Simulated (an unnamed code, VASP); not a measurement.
# Cross-check of I2O5 (P2_1/c) between VASP and the unnamed code, part 3 of 3

One calculation is typed for both programs; each brings its own data sets. How far apart do they land? Of the first pair: The structure shown is the start of the unnamed-code relaxation below; VASP solves that cell, so the two are compared at the walk's first step.

VASP 6.6.1 and the unnamed code.

So far. Step 3 (VASP: single point, PBEsol, start cell, pair 1): The run ends at a pressure of 1.94 GPa, with forces up to 0.68 eV/Å.

## Step 6: VASP: single point, PBEsol, relaxed cell, pair 2

Level of this step: PBEsol; plane waves and PAW (I, O) (VASP).

The same cell, functional, mesh and smearing now go to VASP, with its own data sets.

Input file INCAR:

```
SYSTEM = I2O5
PREC = Accurate
ENCUT = 600
EDIFF = 1E-06
NELM = 120
ISMEAR = -1
SIGMA = 0.01
LREAL = .FALSE.
ALGO = Normal
GGA = PS
NBANDS = 108
LORBIT = 11
LWAVE = .FALSE.
LCHARG = .FALSE.
ISIF = 2
LASPH = .TRUE.
GGA_COMPAT = .FALSE.
EFERMI = MIDGAP
KPAR = 4
```

Input file POSCAR:

```
I2O5
1.0
   10.8664210454      0.0000000000     -0.0253317418
    0.0000000000      5.0608676103      0.0000000000
   -2.4288518656      0.0000000000      7.6893096118
I O
8 20
Direct
    0.3736764160      0.8363977124      0.6543225237
    0.6263235840      0.3363977124      0.8456774763
    0.6263235840      0.1636022876      0.3456774763
    0.3736764160      0.6636022876      0.1543225237
    0.1258525566      0.3741025905      0.7130158830
    0.8741474434      0.8741025905      0.7869841170
    0.8741474434      0.6258974095      0.2869841170
    0.1258525566      0.1258974095      0.2130158830
    0.2499094954      0.5359208948      0.6190652217
    0.7500905046      0.0359208948      0.8809347783
    0.7500905046      0.4640791052      0.3809347783
    0.2499094954      0.9640791052      0.1190652217
    0.3076356831      0.0159319591      0.7989519129
    0.6923643169      0.5159319591      0.7010480871
    0.6923643169      0.9840680409      0.2010480871
    0.3076356831      0.4840680409      0.2989519129
    0.0094805000      0.8504157228      0.1532599428
    0.9905195000      0.3504157228      0.3467400572
    0.9905195000      0.1495842772      0.8467400572
    0.0094805000      0.6495842772      0.6532599428
    0.1962150702      0.0407431253      0.4397878240
    0.8037849298      0.5407431253      0.0602121760
    0.8037849298      0.9592568747      0.5602121760
    0.1962150702      0.4592568747      0.9397878240
    0.4933130590      0.8420523230      0.3396838137
    0.5066869410      0.3420523230      0.1603161863
    0.5066869410      0.1579476770      0.6603161863
    0.4933130590      0.6579476770      0.8396838137
```

Input file KPOINTS:

```
Automatic mesh
0
Gamma
3 5 4
0 0 0
```

The projector-augmented-wave data sets are I and O (PBE family, release 64).

Run with:

```sh
> mpirun -np 4 vasp_std
```

The log of the run:

```text
[banner, memory and clock lines left out]
running    4 mpi-ranks, on    1 nodes
[...]
[... a notice as in an earlier step ...]

 [... a notice as in an earlier step ...]

 LDA part: xc-table for (Slater+PW92), standard interpolation
 POSCAR, INCAR and KPOINTS ok, starting setup
[...]
entering main loop
       N       E                     dE             d eps       ncg     rms          rms(c)
DAV:   1     0.133275427481E+04    0.13328E+04   -0.97092E+04  4536   0.168E+03
DAV:   2    -0.432892469980E+02   -0.13760E+04   -0.13298E+04  5604   0.339E+02
DAV:   3    -0.162502793686E+03   -0.11921E+03   -0.11726E+03  5232   0.103E+02
DAV:   4    -0.165844276618E+03   -0.33415E+01   -0.33168E+01  5792   0.168E+01
[...]
DAV:  16    -0.127636560875E+03    0.10443E-03   -0.38688E-04  5168   0.768E-02    0.937E-02
DAV:  17    -0.127636561338E+03   -0.46291E-06   -0.70331E-05  5832   0.279E-02    0.424E-02
DAV:  18    -0.127636561260E+03    0.78384E-07   -0.25245E-06  3496   0.576E-03
   1 F= -.12763656E+03 E0= -.12763656E+03  d E =0.000000E+00
```

From OUTCAR (step 6):

```text
  Total       -0.6723232     -0.5039084     -0.2995361      0.0000000      0.0000000     -0.0843565
  in kB       -2.5492341     -1.9106594     -1.1357450      0.0000000      0.0000000     -0.3198528
  external PRESSURE =      -1.8652128 kB  Pullay stress =       0.0000000 kB

 POSITION                                       TOTAL-FORCE (eV/Angst)
 -----------------------------------------------------------------------------------
      2.47127      4.23290      5.02182         0.023068     -0.019761     -0.113271
      4.75187      1.70246      6.48681        -0.023068     -0.019761      0.113271
      5.96630      0.82797      2.64216        -0.023068      0.019761      0.113271
      3.68570      3.35840      1.17717         0.023068      0.019761     -0.113271
     -0.36424      1.89328      5.47941         0.013386     -0.084325     -0.047205
      7.58739      4.42372      6.02922        -0.013386     -0.084325      0.047205
      8.80181      3.16758      2.18457        -0.013386      0.084325      0.047205
      0.85018      0.63715      1.63476         0.013386      0.084325     -0.047205
      1.21200      2.71222      4.75385         0.007707      0.025830      0.022644
      6.01114      0.18179      6.75478        -0.007707      0.025830     -0.022644
      7.22557      2.34864      2.91012        -0.007707     -0.025830     -0.022644
      2.42643      4.87908      0.90920         0.007707     -0.025830      0.022644
      1.40236      0.08063      6.13560        -0.046481      0.036343      0.049135
      5.82078      2.61106      5.37304         0.046481      0.036343     -0.049135
[...]
-----------------------------------------------------------------------------------
    total drift:                                0.000000     -0.000000     -0.000000

  FREE ENERGIE OF THE ION-ELECTRON SYSTEM (eV)
  ---------------------------------------------------
  free  energy   TOTEN  =      -127.6365612596 eV

  energy  without entropy=     -127.6365612596  energy(sigma->0) =     -127.63656126

[... 1 part as in an earlier step ...]

[... 2 further parts left out ...]
[key lines of the parts left out:]
E-fermi :   4.5739
```

The run ends at a pressure of -0.19 GPa, with forces up to 0.12 eV/Å.

## Step 7: Differences

What differs besides the data sets and the points named for the pairs above, as far as they apply: the data sets hold 256 valence electrons in the unnamed code (on its PAW soft_1 files) and 176 in VASP; the cutoff is 420 eV in the unnamed code and 600 eV in VASP; the unnamed code's pressure holds a Pulay correction, VASP's none. Total energies have different zeros and are not compared.

Both answers:

| quantity | unnamed code | VASP | difference |
| --- | --- | --- | --- |
| pressure (GPa) | 0.00 | -0.19 | +0.18 |
| gap on the k mesh (eV) | 2.696 | 2.670 | +0.026 |

Forces on 7 of the 28 atoms, those with the largest forces and the largest differences (eV/Å; atoms numbered as in POSCAR):

| atom | unnamed code x, y, z | VASP x, y, z |
| --- | --- | --- |
| I1 | -0.005, -0.001, 0.000 | 0.023, -0.020, -0.113 |
| I2 | 0.005, -0.001, 0.000 | -0.023, -0.020, 0.113 |
| I3 | 0.005, 0.001, 0.000 | -0.023, 0.020, 0.113 |
| I4 | -0.005, 0.001, 0.000 | 0.023, 0.020, -0.113 |
| I5 | 0.000, 0.002, -0.002 | 0.013, -0.084, -0.047 |
| I6 | 0.000, 0.002, 0.002 | -0.013, -0.084, 0.047 |
| I7 | 0.000, -0.002, 0.002 | -0.013, 0.084, 0.047 |

The forces differ by 44 meV/Å r.m.s., where the r.m.s. force is 0.002 eV/Å in the unnamed code and 0.044 eV/Å in VASP: the atoms lie near their places of rest in the unnamed code, so a percentage would say little (all taken over all components). A gap on the mesh is an upper bound, since the band edges may lie between its points.

## Step 8: Summary of results

```yaml
r_m_s_force_difference_single_point_pbesol_start_cell_pair_1: 16 % of the r.m.s. force
r_m_s_force_difference_single_point_pbesol_relaxed_cell_pair_2: 44 meV/Å
```

In words: The r.m.s. force difference is 16 % of the r.m.s. force (single point, PBEsol, start cell, pair 1), beyond the 3 % picked in this series as the mark of a large difference. The data sets hold unlike numbers of valence electrons (256 in the unnamed code and 176 in VASP), so part of the differences may come from the potentials. What causes the difference of the single point, PBEsol, start cell, pair 1 pair stays open here. What causes the difference of the single point, PBEsol, relaxed cell, pair 2 pair stays open here. Such differences can come from data sets, numerical settings and the points named under the comparisons, not from the functional's error against experiment.

[Lines on the potential files, build, host, timing and source positions are cut from VASP's logs without a mark.]

[Logs are printed without paths, hosts, clocks, repeated set-up lines and the standing remarks that a program may print on its own settings, such as how far it seeks lower states.]

[Hosts, paths, dates, database ids (printed as entryN), source tags and the programs' standing remarks are cut or masked in the printed files.]

[VASP runs that did not converge can be left out without a line of their own.]
